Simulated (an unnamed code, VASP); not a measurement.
## Sc2Al4Ge29O67 (glassy 91GeO2-6Al2O3-3Sc2O3 (mol %)) in two plane-wave programs

Wanted: the spread between two codes on one cell, functional and k mesh. Of the first pair: The structure shown is the start of the unnamed-code relaxation below; VASP solves that cell, so the two are compared at the walk's first step.

Calculated with the unnamed code; plane waves, with VASP 6.6.1 beside it; PBE.

### 1. The starting structure

The cell holds 102 atoms: 29 Ge, 4 Al, 2 Sc and 67 O. Its edges and angles: a = 11.376 Å, b = 11.376 Å, c = 11.376 Å, α = 90.0°, β = 90.0°, γ = 90.0°. As first built, before any earlier steps moved the atoms or strained the cell (in the runner's words): 102 atoms (29 Ge, 4 Al, 2 Sc, 67 O) placed at random at 3.62 g/cm^3, melted at 4000 K for 10 ps at fixed volume with the Morse and Coulomb pair potential with partial charges (Pedone, Malavasi, Menziani, Cormack and Segre, J. Phys. Chem. B 110, 11780 (2006)). Quenched from 2500 K to 300 K at 50 K/ps and fixed volume, held 10 ps at zero pressure.

### 2. The unnamed code: relaxation, PBE

The unnamed code runs on its PAW soft_1 files.

The two programs are compared at the cell with which this relaxation starts, whose forces are those of its first step.

input.yaml

```yaml
crystal:
  lattice:
    - [11.37571, 0.0, 0.0]
    - [0.0, 11.37571, 0.0]
    - [0.0, 0.0, 11.37571]
  atoms:
    - { symbol: Ge, position: [0.34093, 0.95624, 0.92174] }
    - { symbol: Ge, position: [0.15472, 0.83314, 0.08995] }
    - { symbol: Ge, position: [0.16482, 0.7227, 0.60578] }
    - { symbol: Ge, position: [0.78186, 0.56571, 0.02488] }
    - { symbol: Ge, position: [0.03242, 0.80285, 0.35819] }
    - { symbol: Ge, position: [0.93625, 0.45152, 0.22212] }
    - { symbol: Ge, position: [0.46653, 0.4931, 0.62384] }
    - { symbol: Ge, position: [0.97239, 0.1999, 0.87194] }
    - { symbol: Ge, position: [0.73685, 0.05266, 0.59455] }
    - { symbol: Ge, position: [0.19689, 0.3808, 0.92164] }
    - { symbol: Ge, position: [0.87385, 0.70814, 0.77896] }
    - { symbol: Ge, position: [0.54474, 0.69441, 0.05286] }
    - { symbol: Ge, position: [0.66104, 0.41669, 0.34616] }
    - { symbol: Ge, position: [0.0554, 0.48621, 0.68001] }
    - { symbol: Ge, position: [0.78541, 0.37415, 0.61298] }
    - { symbol: Ge, position: [0.28045, 0.57175, 0.12526] }
    - { symbol: Ge, position: [0.27924, 0.02847, 0.6446] }
    - { symbol: Ge, position: [0.90066, 0.07275, 0.38416] }
    - { symbol: Ge, position: [0.42493, 0.70425, 0.79273] }
    - { symbol: Ge, position: [0.92865, 0.94518, 0.9406] }
    - { symbol: Ge, position: [0.38112, 0.88622, 0.40334] }
    - { symbol: Ge, position: [0.53758, 0.19109, 0.19915] }
    - { symbol: Ge, position: [0.50709, 0.20778, 0.68952] }
    - { symbol: Ge, position: [0.70043, 0.32178, 0.87296] }
    - { symbol: Ge, position: [0.64391, 0.73142, 0.59674] }
    - { symbol: Ge, position: [0.41599, 0.58218, 0.36937] }
    - { symbol: Ge, position: [0.68722, 0.94269, 0.11759] }
    - { symbol: Ge, position: [0.99853, 0.16602, 0.14529] }
    - { symbol: Ge, position: [0.0672, 0.21817, 0.58196] }
    - { symbol: Al, position: [0.26858, 0.05073, 0.1878] }
[... 66 atom lines left out ...]
    - { symbol: O, position: [0.22916, 0.46659, 0.03839] }
    - { symbol: O, position: [0.96195, 0.1023, 0.01655] }
    - { symbol: O, position: [0.87381, 0.0012, 0.62938] }
    - { symbol: O, position: [0.72856, 0.8736, 0.25502] }
    - { symbol: O, position: [0.14931, 0.09813, 0.61284] }
    - { symbol: O, position: [0.82693, 0.24245, 0.87625] }
kpoints:
  mp_grid: { grid: [1, 1, 1] }
hamiltonian:
  xc: pbe
  pseudopotentials: { kind: paw, paw: { folder: soft_1 } }
scf:
  occupations: { method: gaussian, width: 0.025 }
output:
  forces: true
relax:
  f_tol: 0.05
  max_steps: 150
  cell: {}
```

The run is started by

```
> dft run input.yaml --threads 4 --pin off --max-ram 8192MiB --backend cpu --events-out ev --progress --plain --runs-dir out
```

Numbers of over 12 decimals in the logs are rounded to 6 here.

Log:

```text
Engine: dft, x86_64-unknown-linux-gnu
Pseudopotentials: kind: paw
Pseudopotential: Ge, paw, valence charge 14, recommended cutoff 420 eV (normal), soft_1/Ge.paw
Pseudopotential: Al, paw, valence charge 3, recommended cutoff 420 eV (normal), soft_1/Al.paw
Pseudopotential: Sc, paw, valence charge 11, recommended cutoff 420 eV (normal), soft_1/Sc.paw
Pseudopotential: O, paw, valence charge 6, recommended cutoff 420 eV (normal), soft_1/O.paw
Functional definition: PBE
  parameter kappa = 0.804
  parameter beta = 0.066725
  exchange = pbe_x(kappa = kappa, mu = beta*pi^2/3)
  correlation = pbe_c(beta = beta)
Crystal: 102 atoms, lattice volume = 1472.094 Å³
Basis set: ecut = 420 eV, 28671 PW (Γ), exchange–correlation on 160×160×160 points (8 copies of the dense FFT grid, shifted against one another)
Bands: 523, of which v1, the nominal top of the filled ones, is band 421 counted from 1 (420 counted from 0)
Symmetry: 1 space group operations
Space group: P1 (ITA 1), of the structure as read, at distance tolerance 1.1e-4 Å
k-points: 1
Non-local potential: Ge, projectors of the file, l = 0: 2, l = 1: 2, l = 2: 3, l = 3: 1
Non-local potential: Al, projectors of the file, l = 0: 2, l = 1: 2, l = 2: 1
Non-local potential: Sc, projectors of the file, l = 0: 3, l = 1: 2, l = 2: 3, l = 3: 1
Non-local potential: O, projectors of the file, l = 0: 2, l = 1: 2, l = 2: 1
PAW form: soft (Blöchl's): semilocal exchange-correlation on the pseudo side does not see the compensation charge
PAW one-centre angular grid: Ge, 590 points (default); XC on 64 Gauss nodes
PAW one-centre angular grid: Al, 110 points (default); XC on 64 Gauss nodes
PAW one-centre angular grid: Sc, 590 points (default); XC on 64 Gauss nodes
PAW one-centre angular grid: O, 110 points (default); XC on 64 Gauss nodes
Initial density: superposition of atomic densities (chi_scale 0.1, normalization cell, long waves kept (reshape's long-wave potential 0.46 eV rms))
Initial wavefunctions: pseudopotential atomic-orbital guess
Functional: x = pbe(κ = 0.804, μ = 0.219515), c = pbe(β = 0.066725)
SCF iter   1: F=—  HF=-169024.501064 eV  |F-HF|=—  |Δ(HF+E_count)|=         —  Δρ=1.05e-1  dr2=1.22e2  ethr=3.10e-3  ⟨swp⟩=6.0  Hψ=2053  notcnv=0  defer=48
preconditioner: auto → Resta (q_TF=auto, 2.486 Å⁻¹)  ε∞=2.8  [insulator: Δε(μ)=1.132 eV  Ē_g=20.980 eV  σ=0.025 eV  W_gap=1.00  n_scr=388 (ndim 8)  ℏωp=27.8 eV  f_vac=0.150  D(μ)=0.00/eV (n_scr^D=0)  ε∞_Penn≈2.8]
SCF iter   2: F=—  HF=-168992.396869 eV  |F-HF|=—  |Δ(HF+E_count)|=    3.21e1  Δρ=4.38e-2  dr2=1.43e1  ethr=3.10e-3  ⟨swp⟩=3.0  Hψ=1027  notcnv=0  defer=98
SCF iter   3: F=—  HF=-168989.662984 eV  |F-HF|=—  |Δ(HF+E_count)|=    2.73e0  Δρ=1.69e-2  dr2=3.44e0  ethr=1.69e-3  ⟨swp⟩=3.0  Hψ=609  notcnv=0  defer=97
SCF iter   4: F=—  HF=-168989.260832 eV  |F-HF|=—  |Δ(HF+E_count)|=   4.02e-1  Δρ=5.85e-3  dr2=4.79e-1  ethr=4.08e-4  ⟨swp⟩=3.0  Hψ=854  notcnv=0  defer=97
SCF iter   5: F=—  HF=-168989.234525 eV  |F-HF|=—  |Δ(HF+E_count)|=   2.63e-2  Δρ=2.28e-3  dr2=7.62e-2  ethr=5.69e-5  ⟨swp⟩=3.0  Hψ=1031  notcnv=0  defer=97
SCF iter   6: F=—  HF=-168989.281573 eV  |F-HF|=—  |Δ(HF+E_count)|=   4.70e-2  Δρ=1.61e-3  dr2=3.44e-2  ethr=9.05e-6  ⟨swp⟩=3.0  Hψ=825  notcnv=0  defer=97
SCF iter   7: F=—  HF=-168989.285467 eV  |F-HF|=—  |Δ(HF+E_count)|=   3.89e-3  Δρ=2.97e-4  dr2=1.65e-3  ethr=4.08e-6  ⟨swp⟩=3.0  Hψ=674  notcnv=0  defer=97
SCF iter   8: F=—  HF=-168989.287120 eV  |F-HF|=—  |Δ(HF+E_count)|=   1.65e-3  Δρ=1.93e-4  dr2=5.36e-4  ethr=1.96e-7  ⟨swp⟩=3.0  Hψ=849  notcnv=0  defer=97
SCF iter   9: F=—  HF=-168989.287429 eV  |F-HF|=—  |Δ(HF+E_count)|=   3.09e-4  Δρ=7.11e-5  dr2=7.28e-5  ethr=6.37e-8  ⟨swp⟩=3.0  Hψ=694  notcnv=0  defer=97
SCF iter  10: F=—  HF=-168989.287608 eV  |F-HF|=—  |Δ(HF+E_count)|=   1.79e-4  Δρ=2.85e-5  dr2=1.23e-5  ethr=8.65e-9  ⟨swp⟩=2.0  Hψ=939  notcnv=0  defer=97
SCF iter  11: F=—  HF=-168989.287611 eV  |F-HF|=—  |Δ(HF+E_count)|=   3.65e-6  Δρ=1.36e-5  dr2=2.56e-6  ethr=1.47e-9  ⟨swp⟩=2.0  Hψ=842  notcnv=0  defer=97
SCF iter  12: F=—  HF=-168989.287612 eV  |F-HF|=—  |Δ(HF+E_count)|=   9.02e-7  Δρ=5.37e-6  dr2=4.95e-7  ethr=3.04e-10  ⟨swp⟩=2.0  Hψ=717  notcnv=0  defer=97
SCF iter  13: F=-168989.287613 eV  HF=-168989.287613 eV  |F-HF|=2.48e-8  |Δ(HF+E_count)|=   3.49e-7  Δρ=2.33e-6  dr2=8.91e-8  ethr=1.19e-11  ⟨swp⟩=4.0  Hψ=1570  notcnv=0
SCF 1 converged in 13 iterations: F = -168989.287613 eV  dr2 = 8.91e-8
  greatest PAW one-centre occupation: 0.999 electrons in one spin orbital (limit 2), on the Ge atom at site 8 (counted from 0), in its partial waves of l = 2
relax step   1: F+E_penalty+E_count = -168989.28761254 eV  Δ(F+E_penalty+E_count) = +0.000e0 eV  max|allowed force component| = 4.306e0 eV/Å  Δτ_max = 0.0000 Å  P = +6.925 GPa  Ω = 1472.094 Å³  (13 SCF iters, dr2 threshold 1.00e-7 eV, accepted)
Crystal: 102 atoms, lattice volume = 1494.341 Å³
[...]
--- Relaxed structure (25 steps of the walk, 22 accepted, 2 SCFs on fresh bases) ---
  F+E_penalty+E_count = -169003.39581276 eV   max|allowed force component| = 1.371e-2 eV/Å   (the final SCF, on the basis selected at the relaxed cell)
  cell:  # Å, volume = 1426.9388 Å³
    - [11.093184, -0.111649, -0.267102]
    - [-0.111649, 11.236873, -0.203072]
    - [-0.267102, -0.203072, 11.458660]
  atoms:
    - { symbol: Ge, position: [0.345814, 0.947889, 0.923167] }
    - { symbol: Ge, position: [0.142767, 0.827191, 0.095646] }
    - { symbol: Ge, position: [0.172627, 0.735540, 0.596179] }
    - { symbol: Ge, position: [0.779263, 0.568599, 0.014103] }
    - { symbol: Ge, position: [0.031415, 0.804661, 0.356317] }
    - { symbol: Ge, position: [0.927712, 0.443452, 0.210936] }
    - { symbol: Ge, position: [0.455879, 0.486948, 0.611331] }
    - { symbol: Ge, position: [0.980902, 0.196619, 0.873287] }
    - { symbol: Ge, position: [0.731779, 0.057575, 0.595845] }
    - { symbol: Ge, position: [0.204532, 0.375275, 0.919709] }
    - { symbol: Ge, position: [0.858989, 0.705706, 0.779927] }
    - { symbol: Ge, position: [0.539018, 0.712814, 0.038158] }
    - { symbol: Ge, position: [0.660897, 0.413804, 0.343592] }
    - { symbol: Ge, position: [0.049053, 0.503450, 0.703318] }
    - { symbol: Ge, position: [0.791013, 0.373448, 0.607587] }
    - { symbol: Ge, position: [0.296276, 0.581346, 0.135998] }
    - { symbol: Ge, position: [0.285491, 0.036672, 0.658753] }
    - { symbol: Ge, position: [0.908777, 0.059386, 0.404659] }
    - { symbol: Ge, position: [0.436039, 0.697490, 0.781686] }
    - { symbol: Ge, position: [0.930648, 0.946614, 0.945627] }
    - { symbol: Ge, position: [0.382375, 0.900555, 0.410507] }
    - { symbol: Ge, position: [0.547242, 0.189704, 0.180969] }
    - { symbol: Ge, position: [0.524523, 0.212305, 0.670702] }
    - { symbol: Ge, position: [0.717645, 0.333643, 0.856959] }
    - { symbol: Ge, position: [0.643641, 0.736694, 0.589145] }
    - { symbol: Ge, position: [0.431445, 0.592168, 0.386980] }
    - { symbol: Ge, position: [0.692925, 0.940435, 0.126205] }
    - { symbol: Ge, position: [0.996973, 0.159700, 0.166960] }
    - { symbol: Ge, position: [0.068548, 0.216618, 0.592314] }
    - { symbol: Al, position: [0.274387, 0.054550, 0.203240] }
    - { symbol: Al, position: [0.665019, 0.902170, 0.404488] }
    - { symbol: Al, position: [0.994643, 0.954667, 0.695011] }
    - { symbol: Al, position: [0.452271, 0.222127, 0.938096] }
    - { symbol: Sc, position: [0.746895, 0.677382, 0.288143] }
    - { symbol: Sc, position: [0.166084, 0.462452, 0.440551] }
    - { symbol: O, position: [0.908206, 0.066688, 0.251887] }
    - { symbol: O, position: [0.046654, 0.462459, 0.311839] }
    - { symbol: O, position: [0.150808, 0.150906, 0.198804] }
    - { symbol: O, position: [0.171649, 0.462884, 0.796174] }
    - { symbol: O, position: [0.944578, 0.423178, 0.601757] }
    - { symbol: O, position: [0.272315, 0.949287, 0.312006] }
    - { symbol: O, position: [0.915203, 0.293354, 0.163453] }
    - { symbol: O, position: [0.350788, 0.492872, 0.485923] }
    - { symbol: O, position: [0.729769, 0.227797, 0.617547] }
    - { symbol: O, position: [0.663119, 0.738737, 0.426863] }
    - { symbol: O, position: [0.785307, 0.674790, 0.907987] }
    - { symbol: O, position: [0.448624, 0.064908, 0.944012] }
    - { symbol: O, position: [0.313290, 0.272489, 0.888788] }
    - { symbol: O, position: [0.666479, 0.091466, 0.150255] }
    - { symbol: O, position: [0.407850, 0.133438, 0.212965] }
    - { symbol: O, position: [0.967766, 0.196244, 0.465463] }
    - { symbol: O, position: [0.518567, 0.344548, 0.591443] }
    - { symbol: O, position: [0.403067, 0.743394, 0.403047] }
    - { symbol: O, position: [0.729358, 0.440068, 0.483351] }
    - { symbol: O, position: [0.300672, 0.541241, 0.285299] }
    - { symbol: O, position: [0.416675, 0.532469, 0.748632] }
    - { symbol: O, position: [0.778874, 0.481492, 0.262590] }
    - { symbol: O, position: [0.522243, 0.963561, 0.388480] }
    - { symbol: O, position: [0.366978, 0.173014, 0.668611] }
[...]
- { symbol: O, position: [0.259111, 0.945561, 0.066405] }
    - { symbol: O, position: [1.009609, 0.040225, 0.834611] }
    - { symbol: O, position: [0.267465, 0.454092, 0.046377] }
    - { symbol: O, position: [0.960684, 0.099149, 0.021979] }
    - { symbol: O, position: [0.886167, 0.045734, 0.630816] }
    - { symbol: O, position: [0.725381, 0.865742, 0.259816] }
    - { symbol: O, position: [0.127866, 0.068538, 0.621344] }
    - { symbol: O, position: [0.819629, 0.216941, 0.871483] }
```

It took 6.1 min on 4 threads of Intel Xeon Platinum 8375C at 2.90GHz (Ice Lake), shared host; peak memory 2.6 GiB.

### 3. VASP: single point, PBE, start cell, pair 1

The same cell, functional, mesh and smearing now go to VASP, with its own data sets.

Lines of VASP's logs that name or quote its potential files are left out.

INCAR

```
SYSTEM = Sc2Al4Ge29O67
PREC = Accurate
ENCUT = 520
EDIFF = 1E-06
NELM = 120
ISMEAR = 0
SIGMA = 0.025
LREAL = Auto
ALGO = Normal
GGA = PE
NBANDS = 496
LASPH = .TRUE.
LORBIT = 11
LWAVE = .FALSE.
LCHARG = .FALSE.
ISIF = 2
GGA_COMPAT = .FALSE.
EFERMI = MIDGAP
NCORE = 2
```

POSCAR

```
Sc2Al4Ge29O67
1.0
   11.3757100000      0.0000000000      0.0000000000
    0.0000000000     11.3757100000      0.0000000000
    0.0000000000      0.0000000000     11.3757100000
Ge Al Sc O
29 4 2 67
Direct
    0.3409281706      0.9562392150      0.9217358741
    0.1547156178      0.8331436016      0.0899460341
    0.1648160862      0.7226977481      0.6057819688
    0.7818588906      0.5657141400      0.0248775681
    0.0324199544      0.8028509869      0.3581930271
    0.9362492539      0.4515234653      0.2221223994
    0.4665291221      0.4931032876      0.6238379846
    0.9723876576      0.1998996107      0.8719367846
    0.7368507109      0.0526560540      0.5945475052
    0.1968932049      0.3808026048      0.9216391768
    0.8738531485      0.7081404150      0.7789579727
    0.5447396250      0.6944094039      0.0528582392
    0.6610400582      0.4166860794      0.3461586134
    0.0553987399      0.4862114101      0.6800103027
    0.7854103172      0.3741480752      0.6129815194
    0.2804484292      0.5717533235      0.1252581158
    0.2792441087      0.0284729481      0.6446015238
    0.9006558712      0.0727515030      0.3841606370
    0.4249317185      0.7042461525      0.7927329371
    0.9286541236      0.9451805646      0.9406006306
    0.3811190686      0.8862216073      0.4033418573
    0.5375840277      0.1910913692      0.1991524046
    0.5070892278      0.2077760421      0.6895217969
    0.7004310061      0.3217821129      0.8729565012
    0.6439070616      0.7314180829      0.5967363795
    0.4159916172      0.5821790464      0.3693659561
    0.6872186439      0.9426928077      0.1175926602
    0.9985310807      0.1660204066      0.1452920301
    0.0671958058      0.2181666023      0.5819592799
    0.2685810380      0.0507308994      0.1878036624
[... 66 atom lines left out ...]
    0.2291637181      0.4665906568      0.0383888127
    0.9619531440      0.1022969116      0.0165528130
    0.8738091952      0.0012043204      0.6293761005
    0.7285611184      0.8735982194      0.2550170495
    0.1493093618      0.0981301387      0.6128408688
    0.8269286049      0.2424464055      0.8762529987
```

KPOINTS

```
Automatic mesh
0
Gamma
1 1 1
0 0 0
```

Potentials, in the order of the species: Ge_d, Al, Sc_sv and O (PBE family, release 64).

The run is started by

```
> mpirun -np 8 vasp_gam
```

Log:

```text
[banner, memory and clock lines left out]
running    8 mpi-ranks, on    1 nodes
[...]
LDA part: xc-table for (Slater+PW92), standard interpolation
 POSCAR, INCAR and KPOINTS ok, starting setup
[...]
entering main loop
       N       E                     dE             d eps       ncg     rms          rms(c)
DAV:   1     0.284419031213E+05    0.28442E+05   -0.27329E+05  1232   0.442E+03
DAV:   2     0.678958284405E+04   -0.21652E+05   -0.20351E+05   992   0.125E+03
DAV:   3     0.569799969446E+03   -0.62198E+04   -0.58129E+04  1008   0.414E+02
DAV:   4    -0.671624912735E+03   -0.12414E+04   -0.12013E+04  1152   0.192E+02
[...]
DAV:  19    -0.653102842113E+03    0.36758E-05   -0.30508E-05  1208   0.200E-02    0.732E-03
DAV:  20    -0.653102842292E+03   -0.17908E-06   -0.16086E-05  1384   0.140E-02    0.371E-03
DAV:  21    -0.653102842108E+03    0.18376E-06   -0.29881E-06   856   0.716E-03
   1 F= -.65310284E+03 E0= -.65310284E+03  d E =-.432022-159
```

OUTCAR, selected parts (step 3):

```text
  FREE ENERGIE OF THE ION-ELECTRON SYSTEM (eV)
  ---------------------------------------------------
  free  energy   TOTEN  =      -653.1028421079 eV

  energy  without entropy=     -653.1028421079  energy(sigma->0) =     -653.10284211

[... 2 further parts left out ...]
[key lines of the parts left out:]
E-fermi :   2.7097
```

The run ends at a pressure of 6.41 GPa, with forces up to 4.6 eV/Å.

(Continued in part 2 of 2.)

[Lines on the potential files, build, host, timing and source positions are cut from VASP's logs without a mark.]

[Logs are printed without paths, hosts, clocks, repeated set-up lines and the standing remarks that a program may print on its own settings, such as how far it seeks lower states.]

[Hosts, paths, dates, database ids (printed as entryN), source tags and the programs' standing remarks are cut or masked in the printed files.]

[VASP runs that did not converge can be left out without a line of their own.]
